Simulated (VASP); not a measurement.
# TaOs3 (P-6m2) in VASP: a series of runs

Runs on TaOs3. Level: r2SCAN+D4. Tasks: single point.

Everything below comes from runs of VASP 6.6.1. Logs are shortened: lines on timing, memory, paths and dates and some standing lists are left out, and cuts for length are marked.

## Step 1: The crystal as given

The structure is hexagonal, space group P-6m2 (No. 187). The conventional cell has a = 2.788 Å, b = 2.788 Å, c = 9.087 Å, α = 90.00°, β = 90.00°, γ = 120.00°. Ta (site symmetry -6m2) is surrounded by 6 Ta at 2.79 Å and 6 Os at 2.89 Å. Around Os (site symmetry -6m2) lie 12 Os at 2.68 to 2.79 Å. Os (site symmetry 3m) is surrounded by 9 Os at 2.68 to 2.79 Å and 3 Ta at 2.89 Å.

The cell comes from a database or a generator and needn't be the stable form of this composition.

## Step 2: Single point, r2SCAN+D4

The input, POSCAR:

```
TaOs3
1.0
    2.7876460000      0.0000000000      0.0000000000
   -1.3938230000      2.4141720000      0.0000000000
    0.0000000000      0.0000000000      9.0869870000
Ta Os
1 3
Direct
    0.6666666667      0.3333333333      0.0000000000
    0.6666666667      0.3333333333      0.5000000000
    0.3333333333      0.6666666667      0.2647860000
    0.3333333333      0.6666666667      0.7352140000
```

The input, INCAR.step1:

```
  PREC = Accurate
  ENCUT = 520
  ISMEAR = 1
  SIGMA = 0.05
  LREAL = False
  LASPH = True
  NELM = 60
  NBANDS = 26
  GGA = PE
  ALGO = Normal
  EDIFF = 1E-4
  LWAVE = True
  LCHARG = False
```

The input, INCAR.step2:

```
  PREC = Accurate
  ENCUT = 520
  EDIFF = 1E-6
  ISMEAR = 1
  SIGMA = 0.05
  LREAL = False
  LASPH = True
  NELM = 60
  ALGO = Normal
  ISIF = 2
  LWAVE = False
  LCHARG = False
  METAGGA = R2SCAN
  LMIXTAU = True
  IVDW = 13
  VDW_S6 = 1.0
  VDW_S8 = 0.6018749
  VDW_A1 = 0.51559235
  VDW_A2 = 5.77342911
  NBANDS = 26
  ISTART = 1
```

The input, KPOINTS:

```
Automatic mesh
0
Gamma
  3 3 1
```

Potentials or basis: VASP PAW PBE potentials, release 64 (Ta_pv, Os).

Started as:

```console
$ cat potpaw_PBE.64/Ta_pv/POTCAR potpaw_PBE.64/Os/POTCAR > POTCAR
$ cp INCAR.step1 INCAR
$ mpirun -np 1 vasp_std > vasp.out
$ cp INCAR.step2 INCAR
$ mpirun -np 1 vasp_std > vasp.out
```

OUTCAR:

```text
PREC = Accurate
   ENCUT = 520
   EDIFF = 1E-6
   ISMEAR = 1
   LREAL = False
   LASPH = True
   NELM = 60
   ISIF = 2
   METAGGA = R2SCAN
   IVDW = 13
   ISTART = 1

 ion  position               nearest neighbor table
   1  0.667  0.333  0.000-   3 2.89   4 2.89   3 2.89   4 2.89   3 2.89   4 2.89
   2  0.667  0.333  0.500-   3 2.68   4 2.68   3 2.68   4 2.68   3 2.68   4 2.68
   3  0.333  0.667  0.265-   2 2.68   2 2.68   2 2.68   1 2.89   1 2.89   1 2.89
   4  0.333  0.667  0.735-   2 2.68   2 2.68   2 2.68   1 2.89   1 2.89   1 2.89

  LATTYP: Found a hexagonal cell.
 ALAT       =     2.7876460000
 C/A-ratio  =     3.2597349161

  Lattice vectors:

 A1 = (   2.7876460000,   0.0000000000,   0.0000000000)
 A2 = (  -1.3938230000,   2.4141720000,   0.0000000000)
 A3 = (   0.0000000000,   0.0000000000,   9.0869870000)

Analysis of symmetry for initial positions (statically):
=====================================================================
 Subroutine PRICEL returns:
 Original cell was already a primitive cell.

 Routine SETGRP: Setting up the symmetry group for a
 hexagonal supercell.

 Subroutine GETGRP returns: Found 12 space group operations
 (whereof 12 operations were pure point group operations)
 out of a pool of 24 trial point group operations.

The static configuration has the point symmetry D_3h.

Analysis of symmetry for dynamics (positions and initial velocities):
=====================================================================
 Subroutine PRICEL returns:
 Original cell was already a primitive cell.

 Routine SETGRP: Setting up the symmetry group for a
 hexagonal supercell.

 Subroutine GETGRP returns: Found 12 space group operations
 (whereof 12 operations were pure point group operations)
 out of a pool of 24 trial point group operations.

The dynamic configuration has the point symmetry D_3h.

 Subroutine INISYM returns: Found 12 space group operations
 (whereof 12 operations are pure point group operations),
 and found     1 'primitive' translations

----------------------------------------------------------------------------------------

                                     Primitive cell

  volume of cell :      61.1541

  direct lattice vectors                    reciprocal lattice vectors
     2.787646000  0.000000000  0.000000000     0.358725606  0.207110347  0.000000000
    -1.393823000  2.414172000  0.000000000     0.000000000  0.414220693  0.000000000
     0.000000000  0.000000000  9.086987000     0.000000000  0.000000000  0.110047478

  length of vectors
     2.787646000  2.787645781  9.086987000     0.414220661  0.414220693  0.110047478

  position of ions in fractional coordinates (direct lattice)
     0.666666667  0.333333333  0.000000000
     0.666666667  0.333333333  0.500000000
     0.333333333  0.666666667  0.264786000
     0.333333333  0.666666667  0.735214000

  ion indices of the primitive-cell ions
   primitive index   ion index
                 1           1
                 2           2
                 3           3
                 4           4

----------------------------------------------------------------------------------------

 KPOINTS: Automatic mesh

Automatic generation of k-mesh.
 Grid dimensions read from file:
 generate k-points for:    3    3    1

 Generating k-lattice:

  Cartesian coordinates                     Fractional coordinates (reciprocal lattice)
     0.119575202  0.069036782  0.000000000     0.333333333  0.000000000  0.000000000
     0.000000000  0.138073564  0.000000000     0.000000000  0.333333333  0.000000000
     0.000000000  0.000000000  0.110047478     0.000000000  0.000000000  1.000000000

  Length of vectors
     0.138073554  0.138073564  0.110047478

  Shift w.r.t. Gamma in fractional coordinates (k-lattice)
     0.000000000  0.000000000  0.000000000

 Subroutine IBZKPT returns following result:
 ===========================================

 Found      3 irreducible k-points:

 Following reciprocal coordinates:
            Coordinates               Weight
  0.000000  0.000000  0.000000      1.000000
  0.333333 -0.000000  0.000000      6.000000
  0.333333  0.333333  0.000000      2.000000
   k-points           NKPTS =      3   k-points in BZ     NKDIM =      3   number of bands    NBANDS=     26
   number of dos      NEDOS =    301   number of ions     NIONS =      4
   total plane-waves  NPLWV =  40320
   dimension x,y,z NGX =    24 NGY =   24 NGZ =   70
   dimension x,y,z NGXF=    48 NGYF=   48 NGZF=  140
   ions per type =               1   3
   NGX,Y,Z   is equivalent  to a cutoff of  14.31, 14.31, 12.81 a.u.
   NGXF,Y,Z  is equivalent  to a cutoff of  28.63, 28.63, 25.61 a.u.
 SYSTEM =  unknown system
   PREC   = accura    normal or accurate (medium, high low for compatibility)
   ISTART =      1    job   : 0-new  1-cont  2-samecut
   ICHARG =      0    charge: 1-file 2-atom 10-const
   ISPIN  =      1    spin polarized calculation?
   LNONCOLLINEAR =      F non collinear calculations
   LSORBIT =      F    spin-orbit coupling
   LASPH  =      T    aspherical Exc in radial PAW
   ENCUT  =  520.0 eV  38.22 Ry    6.18 a.u.   5.18  5.18 16.90*2*pi/ulx,y,z
   NELM   =     60;   NELMIN=  2; NELMDL=  0     # of ELM steps
   EDIFF  = 0.1E-05   stopping-criterion for ELM
   LREAL  =      F    real-space projection
   EDIFFG = 0.1E-04   stopping-criterion for IOM
   NSW    =      0    number of steps for IOM
   IBRION =     -1    ionic relax: 0-MD 1-quasi-New 2-CG
   NFREE  =      0    steps in history (QN), initial steepest desc. (CG)
   ISIF   =      2    stress and relaxation
   ISYM   =      2    0-nonsym 1-usesym 2-fastsym
   POTIM  = 0.5000    time-step for ionic-motion
   TEBEG  =    0.0;   TEEND  =   0.0 temperature during run
   PSTRESS=    0.0 pullay stress
   NELECT =      35.0000    total number of electrons
   NUPDOWN=      -1.0000    fix difference up-down
   EMIN   =  10.00;   EMAX   =-10.00  energy-range for DOS
   EFERMI =   0.00;   METHOD = LEGACY
   ISMEAR =     1;   SIGMA  =   0.05  broadening in eV -4-tet -1-fermi 0-gaus
   EFERMI_NEDOS =   21; number of points for ismear=-14 and -15
   IALGO  =     38    algorithm
   IMIX   =      4    mixing-type and parameters
     AMIX     =   0.40;   BMIX     =  1.00
     AMIX_MAG =   1.60;   BMIX_MAG =  1.00
  volume/ion in A,a.u.               =      15.29       103.17
  Fermi-wavevector in a.u.,A,eV,Ry     =   1.359217  2.568548 25.136383  1.847472
  Thomas-Fermi vector in A             =   2.485984
   LORBIT       =      0    0 simple, 1 ext, 2 COOP (PROOUT), +10 PAW based schemes
   METAGGA = R2SCAN    functional components
   LHFCALC =     F    Hartree Fock is set to
   AEXX    =    0.0000 exact exchange contribution
   IVDW    =    13    specifies the selected vdW correction
   LEPSILON=     F    determine dielectric tensor
   LRPA    =     F    only Hartree local field effects (RPA)
 non-spin polarized calculation
 Methfessel and Paxton  Order N= 1 SIGMA  =   0.05
  energy-cutoff  :      520.00
  volume of cell :       61.15
 maximum number of plane-waves:      1653
 NGX is ok and might be reduce to    24
   NGX = 11   NGY = 11   NGZ = 33

 number of electron      35.0000002 magnetization

 Free energy of the ion-electron system (eV)
  ---------------------------------------------------
  ext. energy  EPLUGINS =         0.00000000
  ---------------------------------------------------
  free energy    TOTEN  =      -206.05301993 eV

  energy without entropy =     -206.04253747  energy(sigma->0) =     -206.04952578

 E-fermi :   7.9263     XC(G=0): -14.7836

 val. band max:        7.9125832295   @ k =   0.0000   0.0000   0.0000
 cond. band min:       7.9356374588   @ k =   0.3333  -0.0000   0.0000
 fundamental gap:      0.0230542293
 Fermi energy:         7.9263344483

 k-point     1 :       0.0000    0.0000    0.0000
  band No.  band energies     occupation
      1     -27.5219      2.00000
      2     -26.7534      2.00000
      3     -26.7534      2.00000
      4      -2.7257      2.00000
      5      -0.4927      2.00000
      6      -0.0934      2.00000
      7       0.9219      2.00000
      8       4.6197      2.00000
      9       4.7217      2.00000
     10       4.7217      2.00000
     11       4.8447      2.00000
     12       4.8447      2.00000
     13       5.1371      2.00000
     14       5.4830      2.00000
     15       5.4830      2.00000
     16       6.0980      2.00000
     17       6.9342      2.00000
     18       6.9342      2.00000
     19       7.9126      1.44659
     20       7.9126      1.44654
     21       8.0100     -0.03943
     22       9.4013      0.00000
     23       9.4013      0.00000
     24       9.4662      0.00000
     25       9.4662      0.00000
     26      12.9421      0.00000

 k-point     2 :       0.3333   -0.0000    0.0000
  band No.  band energies     occupation
      1     -27.9217      2.00000
      2     -27.3365      2.00000
      3     -27.0205      2.00000
      4       0.3380      2.00000
      5       1.0879      2.00000
      6       1.4110      2.00000
      7       2.0031      2.00000
      8       2.8115      2.00000
      9       3.5910      2.00000
     10       3.8705      2.00000
     11       4.6638      2.00000
     12       5.0904      2.00000
     13       5.7111      2.00000
     14       5.8488      2.00000
     15       6.3788      2.00000
     16       6.7748      2.00000
     17       7.1932      2.00000
     18       7.9356      0.69105
     19       8.4086     -0.00000
     20       8.9769      0.00000
     21       9.4262      0.00000
     22       9.6438      0.00000
     23      10.9754      0.00000
     24      11.2022      0.00000
     25      12.4541      0.00000
     26      13.0770      0.00000

 k-point     3 :       0.3333    0.3333    0.0000
  band No.  band energies     occupation
      1     -27.8312      2.00000
      2     -27.8284      2.00000
      3     -27.2420      2.00000
      4       1.8610      2.00000
      5       2.2029      2.00000
      6       2.6486      2.00000
      7       2.9578      2.00000
      8       3.0940      2.00000
      9       3.6359      2.00000
     10       3.8612      2.00000
     11       4.2208      2.00000
     12       4.5271      2.00000
     13       4.7895      2.00000
     14       5.9447      2.00000
     15       6.1379      2.00000
     16       6.6964      2.00000
     17       7.3152      2.00000
     18       8.2076     -0.00000
     19       9.5445      0.00000
     20      10.0069      0.00000
     21      10.1665      0.00000
     22      10.7315      0.00000
     23      11.6891      0.00000
     24      13.5871      0.00000
     25      14.8692      0.00000
     26      15.4173      0.00000

------------------------ aborting loop because EDIFF is reached ----------------------------------------

  DFT-D4 for vdW energy calculation

  Edisp (eV):   -0.71711

  FORCE on cell =-STRESS in cart. coord.  units (eV):
  Direction    XX          YY          ZZ          XY          YZ          ZX
  --------------------------------------------------------------------------------------
  -------------------------------------------------------------------------------------
  Total       1.62629     1.62629    -6.14679     0.00000     0.00000     0.00000
  in kB      42.60726    42.60725  -161.03987     0.00000     0.00000     0.00000
  external pressure =      -25.28 kB  Pullay stress =        0.00 kB

 VOLUME and BASIS-vectors are now :
 -----------------------------------------------------------------------------
  energy-cutoff  :      520.00
  volume of cell :       61.15
      direct lattice vectors                 reciprocal lattice vectors
     2.787646000  0.000000000  0.000000000     0.358725606  0.207110347  0.000000000
    -1.393823000  2.414172000  0.000000000     0.000000000  0.414220693  0.000000000
     0.000000000  0.000000000  9.086987000     0.000000000  0.000000000  0.110047478

 POSITION                                       TOTAL-FORCE (eV/Angst)
 -----------------------------------------------------------------------------------
      1.39382      0.80472      0.00000         0.000000      0.000000      0.000000
      1.39382      0.80472      4.54349        -0.000000      0.000000      0.000000
     -0.00000      1.60945      2.40611         0.000000     -0.000000     -0.319179
     -0.00000      1.60945      6.68088         0.000000     -0.000000      0.319179
 -----------------------------------------------------------------------------------
    total drift:                               -0.000000     -0.000001      0.000000

  FREE ENERGIE OF THE ION-ELECTRON SYSTEM (eV)
  ---------------------------------------------------
  free  energy   TOTEN  =      -206.7701297238 eV

  energy  without entropy=     -206.7596472576  energy(sigma->0) =     -206.76663557
```

Run time: 33 s. Hardware: 1 thread of Intel Xeon 6975P-C (Granite Rapids), shared host; peak memory 0.2 GiB.

Results:

```yaml
Free_energy: -206.7701 eV
Pressure: -2.5 GPa
Largest_force: 0.319 eV/Å
Band_gap_on_the_k_mesh: none (metal or under the smearing width)
Dispersion_energy_per_atom: -0.179 eV
```

Forces in eV/Å, atoms in the order of the input:
```
Ta   0.000  0.000  0.000
Os   0.000  0.000  0.000
Os   0.000  0.000 -0.319
Os   0.000  0.000  0.319
```

Levels at points of the mesh, in eV from the Fermi level:
```tsv
k point	band 15	band 16	band 17	band 18	band 19	band 20
(0.00, 0.00, 0.00)	-2.44	-1.83	-0.99	-0.99	-0.01	-0.01
```

Caveat: the k mesh is coarse (spacing up to 0.87 Å⁻¹), so the values aren't converged; the PAW data sets were made with another functional, which shifts forces and pressure a little; pairwise dispersion overbinds metals, which lowers pressure and volume. The run has no spin-orbit coupling, so splittings on Os, Ta are missing.

## Step 3: Single point, r2SCAN+D4

POSCAR is that of step 2.

The input, INCAR.step1:

```
SYSTEM = TaOs3
PREC = Accurate ; ENCUT = 520
ISMEAR = 1 ; SIGMA = 0.05
LREAL = .False. ; LASPH = .True.
NELM = 100 ; NBANDS = 26
GGA = PE ; ALGO = Normal
EDIFF = 1E-4 ; LWAVE = .True.
LCHARG = .False.
```

The input, INCAR.step2:

```
SYSTEM = TaOs3
PREC = Accurate ; ENCUT = 520
EDIFF = 1E-7 ; ISMEAR = 1
SIGMA = 0.05 ; LREAL = .False.
LASPH = .True. ; NELM = 100
ALGO = Normal ; ISIF = 2
LWAVE = .False. ; LCHARG = .False.
METAGGA = R2SCAN ; LMIXTAU = .True.
IVDW = 13 ; VDW_S6 = 1.0
VDW_S8 = 0.6018749 ; VDW_A1 = 0.51559235
VDW_A2 = 5.77342911 ; NBANDS = 26
ISTART = 1
```

The input, KPOINTS:

```
regular mesh
0
Gamma
  4 4 1
  0 0 0
```

Potentials or basis: VASP PAW PBE potentials, release 64 (Ta_pv, Os).

Started as:

```console
$ cat potpaw_PBE.64/Ta_pv/POTCAR potpaw_PBE.64/Os/POTCAR > POTCAR
$ cp INCAR.step1 INCAR
$ mpirun -np 1 vasp_std > vasp.out
$ cp INCAR.step2 INCAR
$ mpirun -np 1 vasp_std > vasp.out
```

Run time: 44 s. Hardware: 1 thread of Intel Xeon 6975P-C (Granite Rapids), shared host; peak memory 0.2 GiB.

It converged, with:

- Free energy: -208.0388 eV
- Pressure: -8.5 GPa
- Largest force: 0.867 eV/Å
- Band gap on the k mesh: none (metal or under the smearing width)
- Dispersion energy per atom: -0.179 eV

Forces in eV/Å, atoms in the order of the input:
```
Ta   0.000  0.000  0.000
Os   0.000  0.000  0.000
Os   0.000  0.000  0.867
Os   0.000  0.000 -0.867
```

Stress tensor (GPa, compression positive):
```
 -3.24   0.00   0.00
  0.00  -3.24   0.00
  0.00   0.00 -18.89
```

Levels at points of the mesh, in eV from the Fermi level:
```tsv
k point	band 15	band 16	band 17	band 18	band 19	band 20
(0.00, 0.00, 0.00)	-1.87	-1.60	-0.63	-0.63	0.28	0.34
(0.50, 0.00, 0.00)	-0.63	0.35	0.96	1.09	2.14	2.89
```

Caveat: the k mesh is coarse (spacing up to 0.69 Å⁻¹), so the values aren't converged; the PAW data sets were made with another functional, which shifts forces and pressure a little; pairwise dispersion overbinds metals, which lowers pressure and volume. The run has no spin-orbit coupling, so splittings on Os, Ta are missing.

## Step 4: Single point, r2SCAN+D4

POSCAR is that of step 3.

The input, INCAR.step1:

```
SYSTEM = TaOs3
  ALGO = Normal
  EDIFF = 1E-4
  ENCUT = 520
  GGA = PE
  ISMEAR = 1
  LASPH = .TRUE.
  LCHARG = .FALSE.
  LREAL = .FALSE.
  LWAVE = .TRUE.
  NBANDS = 26
  NELM = 100
  PREC = Accurate
  SIGMA = 0.05
```

The input, INCAR.step2:

```
SYSTEM = TaOs3
  ALGO = Normal
  EDIFF = 1E-6
  ENCUT = 520
  ISIF = 2
  ISMEAR = 1
  ISTART = 1
  IVDW = 13
  LASPH = .TRUE.
  LCHARG = .FALSE.
  LMIXTAU = .TRUE.
  LREAL = .FALSE.
  LWAVE = .FALSE.
  METAGGA = R2SCAN
  NBANDS = 26
  NELM = 100
  PREC = Accurate
  SIGMA = 0.05
  VDW_A1 = 0.51559235
  VDW_A2 = 5.77342911
  VDW_S6 = 1.0
  VDW_S8 = 0.6018749
```

The input, KPOINTS:

```
k-points
0
G
  6 6 2
  0 0 0
```

Started as:

```console
$ cat potpaw_PBE.64/Ta_pv/POTCAR potpaw_PBE.64/Os/POTCAR > POTCAR
$ cp INCAR.step1 INCAR
$ mpirun -np 1 vasp_std > vasp.out
$ cp INCAR.step2 INCAR
$ mpirun -np 1 vasp_std > vasp.out
```

Run time: 52 s. Hardware: 1 thread of Intel Xeon 6975P-C (Granite Rapids), shared host; peak memory 0.21 GiB.

It converged, with:

| Property | Result |
| --- | --- |
| Free energy | -208.1024 eV |
| Pressure | -7.6 GPa |
| Largest force | 0.343 eV/Å |
| Band gap on the k mesh | none (metal or under the smearing width) |
| Dispersion energy per atom | -0.179 eV |

Forces on the atoms (eV/Å):
```
Ta   0.000  0.000  0.000
Os   0.000  0.000  0.000
Os   0.000  0.000  0.343
Os   0.000  0.000 -0.343
```

Stress tensor (GPa, compression positive):
```
-10.15   0.00   0.00
  0.00 -10.15   0.00
  0.00   0.00  -2.54
```

Levels at points of the mesh, in eV from the Fermi level:
| k point | band 14 | band 15 | band 16 | band 17 | band 18 | band 19 | band 20 | band 21 |
| --- | --- | --- | --- | --- | --- | --- | --- | --- |
| (0.00, 0.00, 0.00) | -2.37 | -2.37 | -1.71 | -0.95 | -0.95 | 0.12 | 0.17 | 0.17 |
| (0.50, 0.00, 0.00) | -1.25 | -0.98 | 0.05 | 0.78 | 0.99 | 1.91 | 2.32 | 2.39 |
| (0.00, 0.00, 0.50) | -2.38 | -2.38 | -1.91 | -0.92 | -0.92 | -0.82 | 0.55 | 0.55 |
| (0.50, 0.00, 0.50) | -1.36 | -0.67 | 0.37 | 0.81 | 1.43 | 1.88 | 2.34 | 2.39 |

Caveat: the k mesh is coarse (spacing up to 0.43 Å⁻¹), so the values aren't converged; the PAW data sets were made with another functional, which shifts forces and pressure a little; pairwise dispersion overbinds metals, which lowers pressure and volume.

## Step 5: Summary

```tsv
k mesh	gap on the mesh (eV)	pressure (GPa)	largest force (eV/Å)
3 × 3 × 1	none	-2.5	0.32
4 × 4 × 1	none	-8.5	0.87
6 × 6 × 2	none	-7.6	0.34
```

Alike in all rows: task single point; level r2SCAN+D4; potentials or basis VASP PAW PBE potentials, release 64 (Ta_pv, Os); no spin polarisation; cell as given; cutoff (eV) 520; smearing methfessel-paxton 0.05 eV; the mesh is coarse, so values aren't converged.

Caveats: all runs use coarse meshes; the PAW data sets were made with another functional, which shifts forces and pressure a little; pairwise dispersion overbinds metals, which lowers pressure and volume.

Total energies depend on the potentials used, so only differences within one code and one set of settings carry meaning.
